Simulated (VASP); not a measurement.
# A VASP study of CoO (PBEsol + U): structure first, properties next, part 6 of 7

How well does PBEsol + U reproduce what experiment finds for CoO? The cell is relaxed first, and properties follow on it. The start is a cell from a database of measured crystal structures.

VASP 6.6.1, plane waves and PAW; the level of theory is named at each step.

Still holding for the runs below: The cell holds one magnetic atom, so no antiferromagnetic order fits into it. Experiment finds antiferromagnetic order in this phase (below 291 K, arxiv:2004.06613), so this ferromagnetic run describes another state.

So far. Step 6 (Total and projected DOS (PBEsol + U)): The finer mesh and the other smearing move the Fermi level by -0.00 eV from the 11×11×11 run, a small shift, which tests the Fermi level alone. Of the states within 0.3 eV of the Fermi level, the largest shares in the PAW spheres are Co d 88 % and O p 8 %. The rest lies in smaller channels or between the spheres. The relaxed cell has a = 4.175 Å (conventional setting).

## (8) Optical spectrum (PBEsol + U)

Level of this step: PBEsol, DFT+U (Co d 4 eV), spin-polarised from a ferromagnetic start; plane waves and PAW (Co, O) (VASP).

LOPTICS sums transitions from filled to empty bands. NBANDS is raised for it.

File INCAR:

```
SYSTEM = CoO
PREC = Accurate
ENCUT = 520
EDIFF = 1E-06
NELM = 100
ISMEAR = 0
SIGMA = 0.05
LREAL = .FALSE.
ALGO = Normal
GGA = PS
NBANDS = 23
ISPIN = 2
MAGMOM = 2.742 0.257
LDAU = .TRUE.
LDAUTYPE = 2
LDAUL = 2 -1
LDAUU = 4 0
LDAUJ = 0 0
LDAUPRINT = 1
LASPH = .TRUE.
LMAXMIX = 4
LORBIT = 11
LWAVE = .FALSE.
LCHARG = .FALSE.
KPAR = 2
LOPTICS = .TRUE.
NEDOS = 1500
CSHIFT = 0.1
```

File POSCAR:

```
CoO
1.0
    0.0000000000      2.0872770755      2.0872770755
    2.0872770755      0.0000000000      2.0872770755
    2.0872770755      2.0872770755      0.0000000000
Co O
1 1
Direct
    0.0000000000      0.0000000000      0.0000000000
    0.5000000000      0.5000000000      0.5000000000
```

File KPOINTS:

```
Automatic mesh
0
Gamma
16 16 16
0 0 0
```

Potentials, in the order of the species: Co and O (PBE family, release 64).

The run is started by

```
$ mpirun -np 2 vasp_std
```

The log of the run:

```text
[... set-up lines as in an earlier step ...]
 entering main loop
       N       E                     dE             d eps       ncg     rms          rms(c)
DAV:   1     0.815292478741E+02    0.81529E+02   -0.61281E+03 14321   0.769E+02
DAV:   2    -0.828786559447E+01   -0.89817E+02   -0.78035E+02 14286   0.201E+02
DAV:   3    -0.135476493217E+02   -0.52598E+01   -0.51429E+01 16218   0.467E+01
DAV:   4    -0.135905648881E+02   -0.42916E-01   -0.42889E-01 15614   0.418E+00
DAV:   5    -0.135910125672E+02   -0.44768E-03   -0.44764E-03 17643   0.399E-01    0.167E+01
DAV:   6    -0.121601508740E+02    0.14309E+01   -0.94853E+00 17962   0.492E+01    0.183E+01
DAV:   7    -0.118404558605E+02    0.31970E+00   -0.19903E+00 16044   0.261E+01    0.901E+00
DAV:   8    -0.118623073861E+02   -0.21852E-01   -0.10248E-01 16138   0.493E+00    0.510E+00
DAV:   9    -0.118751362506E+02   -0.12829E-01   -0.72957E-02 20010   0.342E+00    0.101E+00
DAV:  10    -0.118724841916E+02    0.26521E-02   -0.14579E-02 17289   0.233E+00    0.193E-01
DAV:  11    -0.118726296984E+02   -0.14551E-03   -0.23642E-03 17978   0.525E-01    0.902E-02
DAV:  12    -0.118726617424E+02   -0.32044E-04   -0.20003E-04 16253   0.151E-01    0.466E-02
DAV:  13    -0.118726967824E+02   -0.35040E-04   -0.73847E-05 18290   0.128E-01    0.310E-02
DAV:  14    -0.118727007511E+02   -0.39688E-05   -0.14410E-05 15406   0.428E-02    0.714E-03
DAV:  15    -0.118727008863E+02   -0.13521E-06   -0.10725E-06 13381   0.704E-03
   1 F= -.11872701E+02 E0= -.11870382E+02  d E =-.463756E-02  mag=     3.0001
 optical routines
 imaginary and real dielectric function
 recalculating local potential from charge density
 direction            1
 direction            2
 direction            3
```

The job ended after 1.9 min (2 MPI ranks of AMD EPYC 7R43, shared host; peak memory 0.58 GiB; 3.7 min of CPU time).

OUTCAR, selected parts (step 8):

```text
   k-points           NKPTS =    145   k-points in BZ     NKDIM =    145   number of bands    NBANDS=     23

   NELECT =      15.0000    total number of electrons

atom =   1  type =  1  l = 2

 onsite density matrix

spin component  1

  0.9713  0.0000  0.0000  0.0000 -0.0000
  0.0000  0.9713  0.0000 -0.0000 -0.0000
  0.0000  0.0000  1.0237 -0.0000 -0.0000
  0.0000 -0.0000 -0.0000  0.9713  0.0000
 -0.0000 -0.0000 -0.0000  0.0000  1.0237

spin component  2

  0.6548 -0.0000  0.0000  0.0000 -0.0000
 -0.0000  0.6548 -0.0000  0.0000 -0.0000
  0.0000 -0.0000  0.1466  0.0000 -0.0000
  0.0000  0.0000  0.0000  0.6548  0.0000
 -0.0000 -0.0000 -0.0000  0.0000  0.1466

 occupancies and eigenvectors

  o =  0.1466  v =  0.0000  0.0000  0.0000  0.0000  0.0000  0.0000 -0.0000  0.9999 -0.0000 -0.0113      0.0000  0.0000  0.0000  0.0000  0.0000  0.0000  0.0000  0.0000  0.0000  0.0000
  o =  0.1466  v =  0.0000  0.0000  0.0000  0.0000  0.0000  0.0000  0.0000  0.0113 -0.0000  0.9999      0.0000  0.0000  0.0000  0.0000  0.0000  0.0000  0.0000  0.0000  0.0000  0.0000
  o =  0.6548  v =  0.0000  0.0000  0.0000  0.0000  0.0000  0.0000  0.9434  0.0000 -0.3317 -0.0000      0.0000  0.0000  0.0000  0.0000  0.0000  0.0000  0.0000  0.0000  0.0000  0.0000
  o =  0.6548  v =  0.0000  0.0000  0.0000  0.0000  0.0000  0.0000 -0.3317 -0.0000 -0.9434 -0.0000      0.0000  0.0000  0.0000  0.0000  0.0000  0.0000  0.0000  0.0000  0.0000  0.0000
  o =  0.6548  v =  0.0000  0.0000  0.0000  0.0000  0.0000  1.0000  0.0000  0.0000  0.0000  0.0000      0.0000  0.0000  0.0000  0.0000  0.0000  0.0000  0.0000  0.0000  0.0000  0.0000
  o =  0.9713  v =  0.0000  0.4729 -0.0000 -0.8811  0.0000  0.0000  0.0000  0.0000  0.0000  0.0000      0.0000  0.0000  0.0000  0.0000  0.0000  0.0000  0.0000  0.0000  0.0000  0.0000
  o =  0.9713  v =  0.0000  0.8811 -0.0000  0.4729  0.0000  0.0000  0.0000  0.0000  0.0000  0.0000      0.0000  0.0000  0.0000  0.0000  0.0000  0.0000  0.0000  0.0000  0.0000  0.0000
  o =  0.9713  v =  1.0000  0.0000  0.0000  0.0000  0.0000  0.0000  0.0000  0.0000  0.0000  0.0000      0.0000  0.0000  0.0000  0.0000  0.0000  0.0000  0.0000  0.0000  0.0000  0.0000
  o =  1.0237  v =  0.0000 -0.0000  0.0737  0.0000  0.9973  0.0000  0.0000  0.0000  0.0000  0.0000      0.0000  0.0000  0.0000  0.0000  0.0000  0.0000  0.0000  0.0000  0.0000  0.0000
  o =  1.0237  v =  0.0000 -0.0000 -0.9973  0.0000  0.0737  0.0000  0.0000  0.0000  0.0000  0.0000      0.0000  0.0000  0.0000  0.0000  0.0000  0.0000  0.0000  0.0000  0.0000  0.0000

 E-fermi :   8.0741

 spin component 1
 k-point     1 :       0.0000    0.0000    0.0000
  band No.  band energies     occupation
    ...
      5       3.4869      1.00000
      6       3.4869      1.00000
      7       5.4484      1.00000
      8       5.4484      1.00000
      9       5.4484      1.00000
     10       9.9485      0.00000
     11      25.4968      0.00000
     12      25.8388      0.00000
     13      25.8388      0.00000
     14      25.8388      0.00000
    ...

 k-point     2 :       0.0625    0.0000    0.0000
  band No.  band energies     occupation
    ...
      5       3.4960      1.00000
      6       3.4960      1.00000
      7       5.2671      1.00000
      8       5.6124      1.00000
      9       5.6124      1.00000
     10      10.2475      0.00000
     11      24.0984      0.00000
     12      25.8077      0.00000
     13      25.8077      0.00000
     14      27.0944      0.00000
    ...

  Total       -0.0078155     -0.0078155     -0.0078155      0.0000000     -0.0000000      0.0000000
  in kB       -0.6884896     -0.6884896     -0.6884896      0.0000000     -0.0000000      0.0000000
  external PRESSURE =      -0.6884896 kB  Pullay stress =       0.0000000 kB

 POSITION                                       TOTAL-FORCE (eV/Angst)
 -----------------------------------------------------------------------------------
      0.00000      0.00000      0.00000         0.000000      0.000000      0.000000
      2.08728      2.08728      2.08728         0.000000     -0.000000      0.000000
 -----------------------------------------------------------------------------------
    total drift:                                0.000000     -0.000000     -0.000000

  FREE ENERGIE OF THE ION-ELECTRON SYSTEM (eV)
  ---------------------------------------------------
  free  energy   TOTEN  =       -11.8727008863 eV

  energy  without entropy=      -11.8680633261  energy(sigma->0) =      -11.87038211

 plasma frequency squared (from intraband transitions) (eV^2)
  --------------------------------------------------------------------------------------
       4.977      -0.000       0.000
      -0.000       4.977      -0.000
       0.000      -0.000       4.977

 magnetization (x)
# of ion       s       p       d       tot
------------------------------------------
    1        0.021   0.019   2.702   2.742
    2        0.024   0.232   0.000   0.257
--------------------------------------------------
tot          0.045   0.252   2.702   2.999

[... 8 parts as in an earlier step ...]

[... 13 further parts left out ...]
```

These are independent-particle spectra without excitons or local fields, and fine structure depends on the mesh and on CSHIFT. The intraband (Drude) part is not in this spectrum.

This step gave:

```
bands                                             : 23
Fermi energy                                      : 8.074 eV
pressure                                          : -0.06885 GPa
moment of the cell, from the last line of the log : 3.000 μB
```

The imaginary dielectric function, xx has structure finer than the step of the table below, so its rows give means over 1 eV, whole bins alone (the curve runs from 0 to 25.0 eV). Peaks (eV: height): 0.2: 38.8, 6.3: 6.02.

Imaginary dielectric function, xx against photon energy; means over each step:

| photon energy (eV) | imaginary dielectric function, xx |
| --- | --- |
| 1 | 6.12 |
| 2 | 1.14 |
| 3 | 1.59 |
| 4 | 2.19 |
| 5 | 3.25 |
| 6 | 5.14 |
| 7 | 4.55 |
| 8 | 3.41 |
| 9 | 2.41 |
| 10 | 2.78 |
| 11 | 2.72 |
| 12 | 3.09 |
| 13 | 3.23 |
| 14 | 3.52 |
| 15 | 2.94 |
| 16 | 3.50 |
| 17 | 2.73 |
| 18 | 2.11 |
| 19 | 1.55 |
| 20 | 1.33 |
| 21 | 0.945 |
| 22 | 0.775 |
| 23 | 0.686 |
| 24 | 0.562 |

Real dielectric function, xx against photon energy:

photon energy (eV), real dielectric function, xx and a bar from the least value:
```
        0       71.2 ##############################
        1       -0.3 
        2        4.7 ##
        3        4.7 ##
        4        5.1 ##
        5        5.2 ##
        6        5.1 ##
        7        2.0 #
        8        1.5 #
        9        2.1 #
       10        2.3 #
       11        2.2 #
       12        1.8 #
       13        1.7 #
       14        0.8 #
       15        1.0 #
       16        0.3 
       17       -0.7 
       18       -0.4 
       19       -0.6 
       20       -0.4 
       21       -0.4 
       22       -0.1 
       23       -0.1 
       24        0.1
```

## (9) Core-level energies (PBEsol + U)

ICORELEVEL = 1 prints the core eigenvalues in the potential of the ground state.

INCAR, as its differences from that of step 8:

```diff
@@ -10,3 +10,3 @@
 GGA = PS
-NBANDS = 23
+NBANDS = 14
 ISPIN = 2
@@ -25,4 +25,2 @@
 KPAR = 2
-LOPTICS = .TRUE.
-NEDOS = 1500
-CSHIFT = 0.1
+ICORELEVEL = 1
```

POSCAR is that of step 8.

File KPOINTS:

```
Automatic mesh
0
Gamma
11 11 11
0 0 0
```

The run is started by

```
$ mpirun -np 2 vasp_std
```

The log of the run:

```text
[... set-up lines as in an earlier step ...]
 entering main loop
       N       E                     dE             d eps       ncg     rms          rms(c)
DAV:   1     0.823807353741E+02    0.82381E+02   -0.71210E+03  3192   0.125E+03
DAV:   2    -0.850806456374E+01   -0.90889E+02   -0.79128E+02  3474   0.259E+02
DAV:   3    -0.135362726249E+02   -0.50282E+01   -0.49583E+01  3490   0.702E+01
DAV:   4    -0.135902346502E+02   -0.53962E-01   -0.53948E-01  3622   0.691E+00
DAV:   5    -0.135915768826E+02   -0.13422E-02   -0.13422E-02  3618   0.113E+00    0.168E+01
DAV:   6    -0.121376392065E+02    0.14539E+01   -0.16930E+01  3696   0.812E+01    0.183E+01
DAV:   7    -0.118206087060E+02    0.31703E+00   -0.30056E+00  3302   0.439E+01    0.899E+00
DAV:   8    -0.118648026203E+02   -0.44194E-01   -0.22942E-01  3526   0.777E+00    0.525E+00
DAV:   9    -0.118739613862E+02   -0.91588E-02   -0.99147E-02  4368   0.612E+00    0.935E-01
DAV:  10    -0.118730690910E+02    0.89230E-03   -0.17650E-02  3764   0.330E+00    0.196E-01
DAV:  11    -0.118728141119E+02    0.25498E-03   -0.36876E-03  4388   0.104E+00    0.678E-02
DAV:  12    -0.118728702380E+02   -0.56126E-04   -0.24819E-04  3322   0.182E-01    0.384E-02
DAV:  13    -0.118728994279E+02   -0.29190E-04   -0.83338E-05  4522   0.168E-01    0.258E-02
DAV:  14    -0.118729039123E+02   -0.44844E-05   -0.15820E-05  3948   0.769E-02    0.748E-03
DAV:  15    -0.118729036932E+02    0.21907E-06   -0.18666E-06  2816   0.128E-02
   1 F= -.11872904E+02 E0= -.11870855E+02  d E =-.409815E-02  mag=     3.0001
```

Elapsed: 27 s, on 2 MPI ranks; peak memory 0.26 GiB.

OUTCAR, selected parts (step 9):

```text
   NELECT =      15.0000    total number of electrons

atom =   1  type =  1  l = 2

 onsite density matrix

spin component  1

  0.9713 -0.0000  0.0000  0.0000  0.0000
 -0.0000  0.9713 -0.0000  0.0000  0.0000
  0.0000 -0.0000  1.0238  0.0000 -0.0000
  0.0000  0.0000  0.0000  0.9713  0.0000
  0.0000  0.0000 -0.0000  0.0000  1.0238

spin component  2

  0.6546  0.0000  0.0000 -0.0000  0.0000
  0.0000  0.6546 -0.0000 -0.0000 -0.0000
  0.0000 -0.0000  0.1467 -0.0000 -0.0000
 -0.0000 -0.0000 -0.0000  0.6546  0.0000
  0.0000 -0.0000 -0.0000  0.0000  0.1467

 occupancies and eigenvectors

  o =  0.1467  v =  0.0000  0.0000  0.0000  0.0000  0.0000  0.0000  0.0000  0.0215  0.0000 -0.9998      0.0000  0.0000  0.0000  0.0000  0.0000  0.0000  0.0000  0.0000  0.0000  0.0000
  o =  0.1467  v =  0.0000  0.0000  0.0000  0.0000  0.0000  0.0000 -0.0000  0.9998 -0.0000  0.0215      0.0000  0.0000  0.0000  0.0000  0.0000  0.0000  0.0000  0.0000  0.0000  0.0000
  o =  0.6546  v =  0.0000  0.0000  0.0000  0.0000  0.0000  1.0000  0.0000  0.0000  0.0000  0.0000      0.0000  0.0000  0.0000  0.0000  0.0000  0.0000  0.0000  0.0000  0.0000  0.0000
  o =  0.6546  v =  0.0000  0.0000  0.0000  0.0000  0.0000  0.0000 -0.0854  0.0000  0.9963  0.0000      0.0000  0.0000  0.0000  0.0000  0.0000  0.0000  0.0000  0.0000  0.0000  0.0000
  o =  0.6546  v =  0.0000  0.0000  0.0000  0.0000  0.0000  0.0000 -0.9963  0.0000 -0.0854  0.0000      0.0000  0.0000  0.0000  0.0000  0.0000  0.0000  0.0000  0.0000  0.0000  0.0000
  o =  0.9713  v =  0.0000  0.7873  0.0000 -0.6165  0.0000  0.0000  0.0000  0.0000  0.0000  0.0000      0.0000  0.0000  0.0000  0.0000  0.0000  0.0000  0.0000  0.0000  0.0000  0.0000
  o =  0.9713  v =  0.0000 -0.6165  0.0000 -0.7873 -0.0000  0.0000  0.0000  0.0000  0.0000  0.0000      0.0000  0.0000  0.0000  0.0000  0.0000  0.0000  0.0000  0.0000  0.0000  0.0000
  o =  0.9713  v =  1.0000  0.0000  0.0000  0.0000  0.0000  0.0000  0.0000  0.0000  0.0000  0.0000      0.0000  0.0000  0.0000  0.0000  0.0000  0.0000  0.0000  0.0000  0.0000  0.0000
  o =  1.0238  v =  0.0000  0.0000 -0.0523  0.0000 -0.9986  0.0000  0.0000  0.0000  0.0000  0.0000      0.0000  0.0000  0.0000  0.0000  0.0000  0.0000  0.0000  0.0000  0.0000  0.0000
  o =  1.0238  v =  0.0000  0.0000 -0.9986 -0.0000  0.0523  0.0000  0.0000  0.0000  0.0000  0.0000      0.0000  0.0000  0.0000  0.0000  0.0000  0.0000  0.0000  0.0000  0.0000  0.0000

 the core state eigenenergies are
   1-  1s  -7577.5793  2s   -883.7066  2p   -754.6687  3s    -86.9908  3p    -50.2787

   2-  1s   -498.1715

 E-fermi :   8.0719

 spin component 1
 k-point     1 :       0.0000    0.0000    0.0000
  band No.  band energies     occupation
    ...
      5       3.4862      1.00000
      6       3.4862      1.00000
      7       5.4489      1.00000
      8       5.4489      1.00000
      9       5.4489      1.00000
     10       9.9486      0.00000
     11      25.4967      0.00000
     12      25.8386      0.00000
     13      25.8386      0.00000
     14      25.8386      0.00000

 k-point     2 :       0.0909    0.0000    0.0000
  band No.  band energies     occupation
    ...
      5       3.5156      1.00000
      6       3.5156      1.00000
      7       5.1193      1.00000
      8       5.7718      1.00000
      9       5.7718      1.00000
     10      10.5408      0.00000
     11      23.4000      0.00000
     12      25.7519      0.00000
     13      25.7519      0.00000
     14      27.5942      0.00000

  Total       -0.0169440     -0.0169440     -0.0169440      0.0000000      0.0000000     -0.0000000
  in kB       -1.4926417     -1.4926417     -1.4926417      0.0000000      0.0000000     -0.0000000
  external PRESSURE =      -1.4926417 kB  Pullay stress =       0.0000000 kB

  FREE ENERGIE OF THE ION-ELECTRON SYSTEM (eV)
  ---------------------------------------------------
  free  energy   TOTEN  =       -11.8729036932 eV

  energy  without entropy=      -11.8688055421  energy(sigma->0) =      -11.87085462

[... 11 parts as in an earlier step ...]

[... 12 further parts left out ...]
```

These are scalar-relativistic Kohn-Sham levels of the ground state, with no core hole, so they are not binding energies.

Numbers from this step:

- bands: 14
- irreducible k-points: 56
- Fermi energy: 8.072 eV
- pressure: -0.1493 GPa

Kohn-Sham core levels. Core levels, by row:

```
atom  shell  level below the Fermi level (eV)
 Co1     1s                              7586
 Co1     2s                             891.8
 Co1     2p                             762.7
 Co1     3s                             95.06
 Co1     3p                             58.35
  O2     1s                             506.2
```

(Part 6 of 7 ends here.)

[Lines on the potential files, build, host, timing and source positions are cut from VASP's logs without a mark.]

[Logs are printed without paths, hosts, clocks, repeated set-up lines and the standing remarks that a program may print on its own settings, such as how far it seeks lower states.]

[Hosts, paths, dates, database ids (printed as entryN), source tags and the programs' standing remarks are cut or masked in the printed files.]

[A measured line is paired with the nearest computed mode of its activity, which favours agreement.]

[In band tables of VASP the shares of atoms and orbitals are scaled to a sum of 1 inside the atoms' spheres.]
